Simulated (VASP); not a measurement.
# CaHN in VASP 6.6.1, single-point calculation

INCAR

```
SIGMA = 0.01
LASPH = .TRUE.
ENCUT = 520
PREC = Accurate
LWAVE = .FALSE.
NELM = 120
ADDGRID = .TRUE.
GGA = PE
EDIFF = 1E-7
NSW = 0
ISIF = 2
IBRION = -1
LCHARG = .FALSE.
NBANDS = 15
LREAL = .FALSE.
ISMEAR = 2
```

KPOINTS

```
KPOINTS created by Atomic Simulation Environment
0
Gamma
10 10 10
0 0 0
```

POSCAR

```
Ca H  N
 1.0000000000000000
    -1.7612453025999999    1.6964314755000001    2.8289453934000002
     1.7612453025999999   -1.6964314755000001    2.8289453934000002
     1.7612453025999999    1.6964314755000001   -2.8289453934000002
 Ca  H   N
   1   1   1
Cartesian
  0.0000000000000000 -0.0000000000000000  0.2967939936294464
 -0.0000000000000000 -0.0000000000000001  3.6193725786276385
  0.0000000000000000  0.0000000000000001  2.5904134904537011
```

The recommended PBE PAW datasets give the neutral cell 16 valence electrons.

Command

```
mpirun -np 1 vasp_std
```

Problem. How does this run end, and what does it give?

Solution. It converged. Results: gap between bands v and c on the k mesh 2.19 eV; least direct gap on the k mesh 2.19 eV; pressure 5.3 GPa; largest force 0.29 eV/Å. Band v is the last that the valence electrons fill when counted band by band, and c is the next.

OSZICAR

```
N       E                     dE             d eps       ncg     rms          rms(c)
DAV:   1     0.105771105477E+03    0.10577E+03   -0.75014E+03  5130   0.103E+03
DAV:   2    -0.123112945789E+02   -0.11808E+03   -0.11059E+03  6252   0.280E+02
DAV:   3    -0.180402203452E+02   -0.57289E+01   -0.56781E+01  6903   0.589E+01
DAV:   4    -0.183443639847E+02   -0.30414E+00   -0.30402E+00  7133   0.112E+01
DAV:   5    -0.183464139941E+02   -0.20500E-02   -0.20500E-02  6597   0.109E+00    0.946E+00
DAV:   6    -0.158868497708E+02    0.24596E+01   -0.68583E+00  6369   0.190E+01    0.378E+00
DAV:   7    -0.158401489429E+02    0.46701E-01   -0.45102E-01  5221   0.631E+00    0.235E+00
DAV:   8    -0.158250837770E+02    0.15065E-01   -0.11925E-01  6684   0.300E+00    0.810E-01
DAV:   9    -0.158187230106E+02    0.63608E-02   -0.15134E-02  6166   0.939E-01    0.279E-01
DAV:  10    -0.158193022276E+02   -0.57922E-03   -0.16074E-03  5998   0.296E-01    0.443E-02
DAV:  11    -0.158193411173E+02   -0.38890E-04   -0.29413E-04  6426   0.124E-01    0.241E-02
DAV:  12    -0.158193395109E+02    0.16064E-05   -0.40724E-05  5949   0.600E-02    0.575E-03
DAV:  13    -0.158193398865E+02   -0.37559E-06   -0.35176E-06  6257   0.173E-02    0.363E-03
DAV:  14    -0.158193399904E+02   -0.10390E-06   -0.36707E-07  6271   0.471E-03    0.102E-03
DAV:  15    -0.158193400069E+02   -0.16497E-07   -0.51646E-08  3986   0.196E-03
   1 F= -.15819340E+02 E0= -.15819340E+02  d E =-.197578-106
```

On sound settings PBE gives a gap of 2.19 eV on its mesh and a pressure of 5.3 GPa for the intended cell.

Run time: the VASP run behind this (3 atoms in its input) took 62 s on one MPI rank of Intel Xeon Platinum 8488C. The host was shared with other jobs.
